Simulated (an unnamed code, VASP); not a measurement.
**Al2O3 (glassy Al2O3): VASP beside the unnamed code**

One calculation is typed for both programs; each brings its own data sets. How far apart do they land? The cell is taken from a series of runs on this material, whose earlier steps may have relaxed, scaled, displaced or heated it; both programs get it as it stands.

Program: the unnamed code. Level of theory: plane waves, with VASP 6.6.1 beside it; PBE. Results are calculated unless marked as measured.

## 1. Set-up

The cell holds 180 atoms: 72 Al and 108 O. Cell: a = 12.596 Å, b = 12.596 Å, c = 12.596 Å, α = 90.0°, β = 90.0°, γ = 90.0°. As first built, before any earlier steps moved the atoms or strained the cell (in the runner's words): 180 atoms (72 Al, 108 O) placed at random at 3.05 g/cm^3, melted at 4500 K for 20 ps at fixed volume with the Morse and Coulomb pair potential with partial charges (Pedone, Malavasi, Menziani, Cormack and Segre, J. Phys. Chem. B 110, 11780 (2006)). Quenched from 4500 K to 300 K at 20 K/ps and fixed volume, held 5 ps. The density is a measured one.

## 2. The unnamed code: single point, PBE

The unnamed code runs on its default PAW (the set named soft_2) files.

A single point takes one fixed geometry, so differences don't come from the geometry; what else differs is listed under the comparison.

File input.yaml:

```yaml
crystal:
  lattice:
    - [12.5958, 0.0, 0.0]
    - [0.0, 12.5958, 0.0]
    - [0.0, 0.0, 12.5958]
  atoms:
    - { symbol: Al, position: [0.09844, 0.35257, 0.8387] }
    - { symbol: Al, position: [0.63482, 0.66544, 0.25388] }
    - { symbol: Al, position: [0.86758, 0.36187, 0.7569] }
    - { symbol: Al, position: [0.92127, 0.41456, 0.98736] }
    - { symbol: Al, position: [0.47199, 0.66721, 0.40301] }
    - { symbol: Al, position: [0.22901, 0.5698, 0.77552] }
    - { symbol: Al, position: [0.94924, 0.81588, 0.67912] }
    - { symbol: Al, position: [0.31596, 0.52431, 0.01444] }
    - { symbol: Al, position: [0.53604, 0.65996, 0.96498] }
    - { symbol: Al, position: [0.82184, 0.52958, 0.31438] }
    - { symbol: Al, position: [0.21902, 0.123, 0.81561] }
    - { symbol: Al, position: [0.31332, 0.93582, 0.12234] }
    - { symbol: Al, position: [0.99822, 0.14109, 0.72606] }
    - { symbol: Al, position: [0.1506, 0.92797, 0.95966] }
    - { symbol: Al, position: [0.43311, 0.25217, 0.78411] }
    - { symbol: Al, position: [0.09677, 0.42427, 0.51597] }
    - { symbol: Al, position: [0.44478, 0.07908, 0.53462] }
    - { symbol: Al, position: [0.5131, 0.41166, 0.97793] }
    - { symbol: Al, position: [0.80821, 0.58622, 0.67625] }
    - { symbol: Al, position: [0.92797, 0.06018, 0.47744] }
    - { symbol: Al, position: [0.69168, 0.52859, 0.85164] }
    - { symbol: Al, position: [0.10083, 0.62934, 0.43104] }
    - { symbol: Al, position: [0.6795, 0.186, 0.77958] }
    - { symbol: Al, position: [0.79049, 0.16323, 0.5982] }
    - { symbol: Al, position: [0.58165, 0.85669, 0.10955] }
    - { symbol: Al, position: [0.60167, 0.39572, 0.67707] }
    - { symbol: Al, position: [0.18034, 0.76117, 0.63149] }
    - { symbol: Al, position: [0.91103, 0.93986, 0.89069] }
    - { symbol: Al, position: [0.89529, 0.74541, 0.35128] }
    - { symbol: Al, position: [0.42914, 0.16404, 0.18941] }
[... 144 atom lines left out ...]
    - { symbol: O, position: [0.20658, 0.89103, 0.39632] }
    - { symbol: O, position: [0.8942, 0.71165, 0.21624] }
    - { symbol: O, position: [0.4678, 0.84475, 0.19663] }
    - { symbol: O, position: [0.98504, 0.09097, 0.15403] }
    - { symbol: O, position: [0.00287, 0.9348, 0.99709] }
    - { symbol: O, position: [0.06912, 0.8403, 0.60198] }
kpoints:
  mp_grid: { grid: [1, 1, 1] }
hamiltonian:
  xc: pbe
scf:
  occupations: { method: gaussian, width: 0.025 }
output:
  forces: true
```

On the command line:

```bash
dft run input.yaml --threads 4 --pin off --max-ram 8192MiB --backend cpu --events-out ev --progress --plain --runs-dir out
```

Numbers of over 12 decimals in the logs are rounded to 6 here.

The log of the run:

```text
Engine: dft, aarch64-unknown-linux-gnu
Pseudopotentials: kind: paw
Pseudopotential: Al, paw, valence charge 3, recommended cutoff 420 eV (normal), Al.paw
Pseudopotential: O, paw, valence charge 6, recommended cutoff 420 eV (normal), O.paw
Functional definition: PBE
  parameter kappa = 0.804
  parameter beta = 0.066725
  exchange = pbe_x(kappa = kappa, mu = beta*pi^2/3)
  correlation = pbe_c(beta = beta)
Crystal: 180 atoms, lattice volume = 1998.376 Å³
Basis set: ecut = 420 eV, 39127 PW (Γ), exchange–correlation on 180×180×180 points (8 copies of the dense FFT grid, shifted against one another)
Bands: 612, of which v1, the nominal top of the filled ones, is band 432 counted from 1 (431 counted from 0)
Symmetry: 1 space group operations
Space group: P1 (ITA 1), of the structure as read, at distance tolerance 1.3e-4 Å
k-points: 1
Non-local potential: Al, projectors of the file, l = 0: 2, l = 1: 2, l = 2: 1
Non-local potential: O, projectors of the file, l = 0: 2, l = 1: 2, l = 2: 1
PAW form: soft (Blöchl's): semilocal exchange-correlation on the pseudo side does not see the compensation charge
PAW one-centre angular grid: Al, 110 points (default); XC on 64 Gauss nodes
PAW one-centre angular grid: O, 110 points (default); XC on 64 Gauss nodes
Initial density: superposition of atomic densities (neutral atoms: chi_scale 0, normalization atom), corrected by the library's trained network
Initial wavefunctions: pseudopotential atomic-orbital guess
Functional: x = pbe(κ = 0.804, μ = 0.219515), c = pbe(β = 0.066725)
SCF iter   1: F=—  HF=-100217.537184 eV  |F-HF|=—  |Δ(HF+E_count)|=         —  Δρ=2.47e-3  dr2=1.90e-1  ethr=1.77e-3  ⟨swp⟩=6.0  Hψ=2744  notcnv=0  defer=77
preconditioner: auto → Resta (q_TF=auto, 2.372 Å⁻¹)  ε∞=3.5  [insulator: Δε(μ)=3.055 eV  Ē_g=15.534 eV  σ=0.025 eV  W_gap=1.00  n_scr=460 (ndim 8)  ℏωp=24.4 eV  f_vac=0.036  D(μ)=0.00/eV (n_scr^D=0)  ε∞_Penn≈3.5]
SCF iter   2: F=—  HF=-100217.512047 eV  |F-HF|=—  |Δ(HF+E_count)|=   2.51e-2  Δρ=1.34e-3  dr2=4.52e-2  ethr=2.20e-5  ⟨swp⟩=2.0  Hψ=1143  notcnv=0  defer=173
SCF iter   3: F=—  HF=-100217.513582 eV  |F-HF|=—  |Δ(HF+E_count)|=   1.53e-3  Δρ=5.96e-4  dr2=1.21e-2  ethr=5.23e-6  ⟨swp⟩=2.0  Hψ=787  notcnv=0  defer=61
automatic band count: iteration 3 solves 500 bands in place of 612: the levels show a gap, and the empty bands left out lie too high to hold charge; the band table lists the bands solved (type scf.n_extra_bands for more)
SCF iter   4: F=—  HF=-100217.512637 eV  |F-HF|=—  |Δ(HF+E_count)|=   9.45e-4  Δρ=1.85e-4  dr2=7.09e-4  ethr=1.40e-6  ⟨swp⟩=2.0  Hψ=790  notcnv=0  defer=61
SCF iter   5: F=—  HF=-100217.512768 eV  |F-HF|=—  |Δ(HF+E_count)|=   1.32e-4  Δρ=1.27e-4  dr2=2.53e-4  ethr=8.21e-8  ⟨swp⟩=2.0  Hψ=827  notcnv=0  defer=61
SCF iter   6: F=—  HF=-100217.512750 eV  |F-HF|=—  |Δ(HF+E_count)|=   1.78e-5  Δρ=2.53e-5  dr2=1.34e-5  ethr=2.93e-8  ⟨swp⟩=2.0  Hψ=817  notcnv=0  defer=61
SCF iter   7: F=—  HF=-100217.512956 eV  |F-HF|=—  |Δ(HF+E_count)|=   2.05e-4  Δρ=1.20e-5  dr2=2.44e-6  ethr=1.55e-9  ⟨swp⟩=2.0  Hψ=932  notcnv=0  defer=61
SCF iter   8: F=—  HF=-100217.512957 eV  |F-HF|=—  |Δ(HF+E_count)|=   1.66e-6  Δρ=6.87e-6  dr2=7.83e-7  ethr=2.82e-10  ⟨swp⟩=2.0  Hψ=870  notcnv=0  defer=61
SCF iter   9: F=-100217.512958 eV  HF=-100217.512958 eV  |F-HF|=2.63e-8  |Δ(HF+E_count)|=   1.60e-7  Δρ=1.61e-6  dr2=4.77e-8  ethr=1.16e-11  ⟨swp⟩=2.0  Hψ=1742  notcnv=0
SCF 1 converged in 9 iterations: F = -100217.512958 eV  dr2 = 4.77e-8
  greatest PAW one-centre occupation: 0.866 electrons in one spin orbital (limit 2), on the O atom at site 136 (counted from 0), in its partial waves of l = 0
SCF converged after 9 iterations
Free energy (F): -100217.512958 eV
Harris-Foulkes:  -100217.512958 eV  (|F-HF|=2.63e-8)
Internal energy: -100217.512958 eV  (E = F + TS)
E sigma→0 (E₀):  -100217.512958 eV
Fermi energy:    7.061336 eV
--- Per-component energies (eV) ---
  E_band       = -1462.597014
  E_kinetic    = 21101.223252
  E_local      = -47038.918010  (includes V_loc(G=0)·N_el)
  E_nonlocal   = 5891.911863
  E_hartree    = 17610.982594
  E_xc         = -10959.692029
  E_vxc        = -12422.838896  (∫ρ·V_xc dr)
  E_paw        = -50809.076080  (= ΣΔE_a)
  E_vpaw       = -4216.198940  (= ΣTr[D̂ρ^β])
  E_aug_tail   = 0.272597  (compensation charges beyond the density's cutoff)
  E_ewald      = -36014.217144
  E_smearing   = -0.000000  (= −TS)
  E_closure    = 0.000000  (closes the sum)
  Σ components = -100217.512958   (vs F -100217.512958, Δ=0.00e0)
--- Forces (eV/Å), atoms counted from 1 ---
  atom   1  Al     2.01038117    -0.39720712     1.08993787
  atom   2  Al    -0.01710857    -0.45553787    -1.67256275
  atom   3  Al     0.30942025     0.44310939     1.32543071
  atom   4  Al    -0.37880659    -0.09418881     0.60605420
  atom   5  Al    -0.64967520    -0.94997153     0.39307761
[...]
atom  16  Al    -0.47785361     1.98745715    -1.57574627
  atom  17  Al     0.03974037     1.48539620    -1.69350414
  atom  18  Al     0.26134055    -0.43069474     0.45655148
  atom  19  Al     0.87677651    -0.17372795     1.83939231
  atom  20  Al    -0.88850303     1.53557637     1.49526508
  atom  21  Al    -1.66475699    -0.32852220     1.00148850
  atom  22  Al     1.49657756    -1.28773630     0.16587504
  atom  23  Al     1.03556488    -1.22874304     1.39134220
  atom  24  Al    -0.81574887    -1.19515797    -0.48848961
  atom  25  Al    -1.74106323    -0.79069558     0.12710474
  atom  26  Al     1.25638430    -0.34939738    -0.53729466
  atom  27  Al    -1.01733866    -0.73234639     1.04885774
  atom  28  Al     1.86391700     1.93360416    -1.30470729
  atom  29  Al    -1.50850893    -0.52181742    -0.68752303
  atom  30  Al    -0.92231626     0.75723135    -0.84504406
  atom  31  Al    -1.75892583    -1.15359891    -1.76296161
  atom  32  Al     0.16921377    -0.69358454     1.34120410
  atom  33  Al     0.08151321    -0.33390235    -1.28625231
  atom  34  Al    -0.93402499     0.70717862     0.42268643
[...]
atom 173  O      0.91135215     1.21516173    -1.12785955
  atom 174  O      0.05196500     0.14692998    -0.65262167
  atom 175  O      0.21319354     0.21610112    -0.33269467
  atom 176  O     -1.06325763     0.64184470     0.03883962
  atom 177  O      0.21112115     0.35788720    -0.28506692
  atom 178  O     -0.25568505     0.43202185     0.65817225
  atom 179  O      0.84670575    -0.26924510    -0.33338252
  atom 180  O     -0.34163845    -0.17906328     0.23737187
  max |Σ_I F_I| component: 1.33e-4 eV/Å
```

It took 61 s on 4 threads of Arm Neoverse N1, shared host; peak memory 3 GiB.

## 3. VASP: single point, PBE

The same cell, functional, mesh and smearing now go to VASP, with its own data sets.

Lines of VASP's logs that name or quote its potential files are left out.

File INCAR:

```
SYSTEM = Al2O3
PREC = Accurate
ENCUT = 520
EDIFF = 1E-06
NELM = 120
ISMEAR = 0
SIGMA = 0.025
LREAL = Auto
ALGO = Normal
GGA = PE
NBANDS = 558
LORBIT = 11
LWAVE = .FALSE.
LCHARG = .FALSE.
ISIF = 2
LASPH = .TRUE.
GGA_COMPAT = .FALSE.
EFERMI = MIDGAP
```

File POSCAR:

```
Al2O3
1.0
   12.5958000000      0.0000000000      0.0000000000
    0.0000000000     12.5958000000      0.0000000000
    0.0000000000      0.0000000000     12.5958000000
Al O
72 108
Direct
    0.0984400000      0.3525700000      0.8387000000
    0.6348200000      0.6654400000      0.2538800000
    0.8675800000      0.3618700000      0.7569000000
    0.9212700000      0.4145600000      0.9873600000
    0.4719900000      0.6672100000      0.4030100000
    0.2290100000      0.5698000000      0.7755200000
    0.9492400000      0.8158800000      0.6791200000
    0.3159600000      0.5243100000      0.0144400000
    0.5360400000      0.6599600000      0.9649800000
    0.8218400000      0.5295800000      0.3143800000
    0.2190200000      0.1230000000      0.8156100000
    0.3133200000      0.9358200000      0.1223400000
    0.9982200000      0.1410900000      0.7260600000
    0.1506000000      0.9279700000      0.9596600000
    0.4331100000      0.2521700000      0.7841100000
    0.0967700000      0.4242700000      0.5159700000
    0.4447800000      0.0790800000      0.5346200000
    0.5131000000      0.4116600000      0.9779300000
    0.8082100000      0.5862200000      0.6762500000
    0.9279700000      0.0601800000      0.4774400000
    0.6916800000      0.5285900000      0.8516400000
    0.1008300000      0.6293400000      0.4310400000
    0.6795000000      0.1860000000      0.7795800000
    0.7904900000      0.1632300000      0.5982000000
    0.5816500000      0.8566900000      0.1095500000
    0.6016700000      0.3957200000      0.6770700000
    0.1803400000      0.7611700000      0.6314900000
    0.9110300000      0.9398600000      0.8906900000
    0.8952900000      0.7454100000      0.3512800000
    0.4291400000      0.1640400000      0.1894100000
[... 144 atom lines left out ...]
    0.2065800000      0.8910300000      0.3963200000
    0.8942000000      0.7116500000      0.2162400000
    0.4678000000      0.8447500000      0.1966300000
    0.9850400000      0.0909700000      0.1540300000
    0.0028700000      0.9348000000      0.9970900000
    0.0691200000      0.8403000000      0.6019800000
```

File KPOINTS:

```
Automatic mesh
0
Gamma
1 1 1
0 0 0
```

Potentials, in the order of the species: Al and O (PBE family, release 64).

On the command line:

```bash
export OMP_NUM_THREADS=3
mpirun -np 1 vasp_gam
```

The log of the run:

```text
[banner, memory and clock lines left out]
running    1 mpi-ranks, on    1 nodes
[...]
Offloading initialized ...    1 GPUs detected
[...]
LDA part: xc-table for (Slater+PW92), standard interpolation
 POSCAR, INCAR and KPOINTS ok, starting setup
[...]
entering main loop
       N       E                     dE             d eps       ncg     rms          rms(c)
DAV:   1     0.734056236090E+04    0.73406E+04   -0.50648E+05  1132   0.153E+03
DAV:   2    -0.855586714458E+03   -0.81961E+04   -0.79039E+04  1378   0.363E+02
DAV:   3    -0.149773354508E+04   -0.64215E+03   -0.63748E+03  1312   0.106E+02
DAV:   4    -0.150939004127E+04   -0.11656E+02   -0.11608E+02  1312   0.158E+01
[...]
DAV:  17    -0.131096808876E+04    0.35405E-05   -0.88175E-05  1296   0.165E-02    0.101E-02
DAV:  18    -0.131096808909E+04   -0.33054E-06   -0.13855E-05  1312   0.635E-03    0.855E-03
DAV:  19    -0.131096808832E+04    0.77676E-06   -0.53899E-06  1248   0.543E-03
   1 F= -.13109681E+04 E0= -.13109681E+04  d E =0.000000E+00
```

Hardware: 1 × NVIDIA H100 80GB HBM3 (shared with other runs) with 1 MPI rank × 3 threads of AMD EPYC 7R13 (Zen 3), shared host.

Parts of OUTCAR (step 3):

```text
  FREE ENERGIE OF THE ION-ELECTRON SYSTEM (eV)
  ---------------------------------------------------
  free  energy   TOTEN  =     -1310.9680883167 eV

  energy  without entropy=    -1310.9680883167  energy(sigma->0) =    -1310.96808832

[... 1 further part left out ...]
```

The run ends at a pressure of 4.42 GPa, with forces up to 3.8 eV/Å.

## 4. Side by side

Known differences besides the potentials themselves: the cutoff is 420 eV in the unnamed code and 520 eV in VASP (PREC = Accurate, projectors in real space). Total energies have different zeros and are not compared.

Both answers:

```csv
quantity,unnamed code,VASP,difference
gap on the k mesh (eV),2.901,2.891,+0.011
```

Forces on 9 of the 180 atoms, those with the largest forces and the largest differences (eV/Å; atoms numbered as in POSCAR):

```csv
atom,"unnamed code x, y, z","VASP x, y, z"
Al14,"-2.973, -1.368, 1.568","-3.008, -1.420, 1.608"
Al44,"1.251, -2.578, -1.966","1.247, -2.585, -1.948"
O76,"0.750, 3.141, 0.362","0.759, 3.178, 0.374"
O83,"-2.625, -1.730, -1.507","-2.657, -1.763, -1.534"
O97,"-1.746, 1.478, -0.527","-1.800, 1.516, -0.536"
O118,"1.222, 1.947, -2.712","1.243, 1.979, -2.756"
O160,"1.624, -0.909, -2.884","1.643, -0.931, -2.913"
O164,"-0.403, -1.230, 1.357","-0.422, -1.279, 1.401"
O167,"1.568, -2.897, 1.851","1.601, -2.946, 1.877"
```

The forces differ by 17 meV/Å r.m.s., which is 1.7 % of the r.m.s. force of 0.972 eV/Å (both taken over all components). A gap on the mesh is an upper bound, since the band edges may lie between its points.

## 5. Outcome

| Item | Value |
| --- | --- |
| r.m.s. force difference (single point, PBE) | 1.7 % of the r.m.s. force |

What this shows: The r.m.s. force difference is 1.7 % of the r.m.s. force (single point, PBE), within the 3 % picked in this series as the mark of a large difference. How closely two codes agree says nothing of how well the functional describes the real material.

[Lines on the potential files, build, host, timing and source positions are cut from VASP's logs without a mark.]

[Logs are printed without paths, hosts, clocks, repeated set-up lines and the standing remarks that a program may print on its own settings, such as how far it seeks lower states.]

[Hosts, paths, dates, database ids (printed as entryN), source tags and the programs' standing remarks are cut or masked in the printed files.]

[VASP runs that did not converge can be left out without a line of their own.]
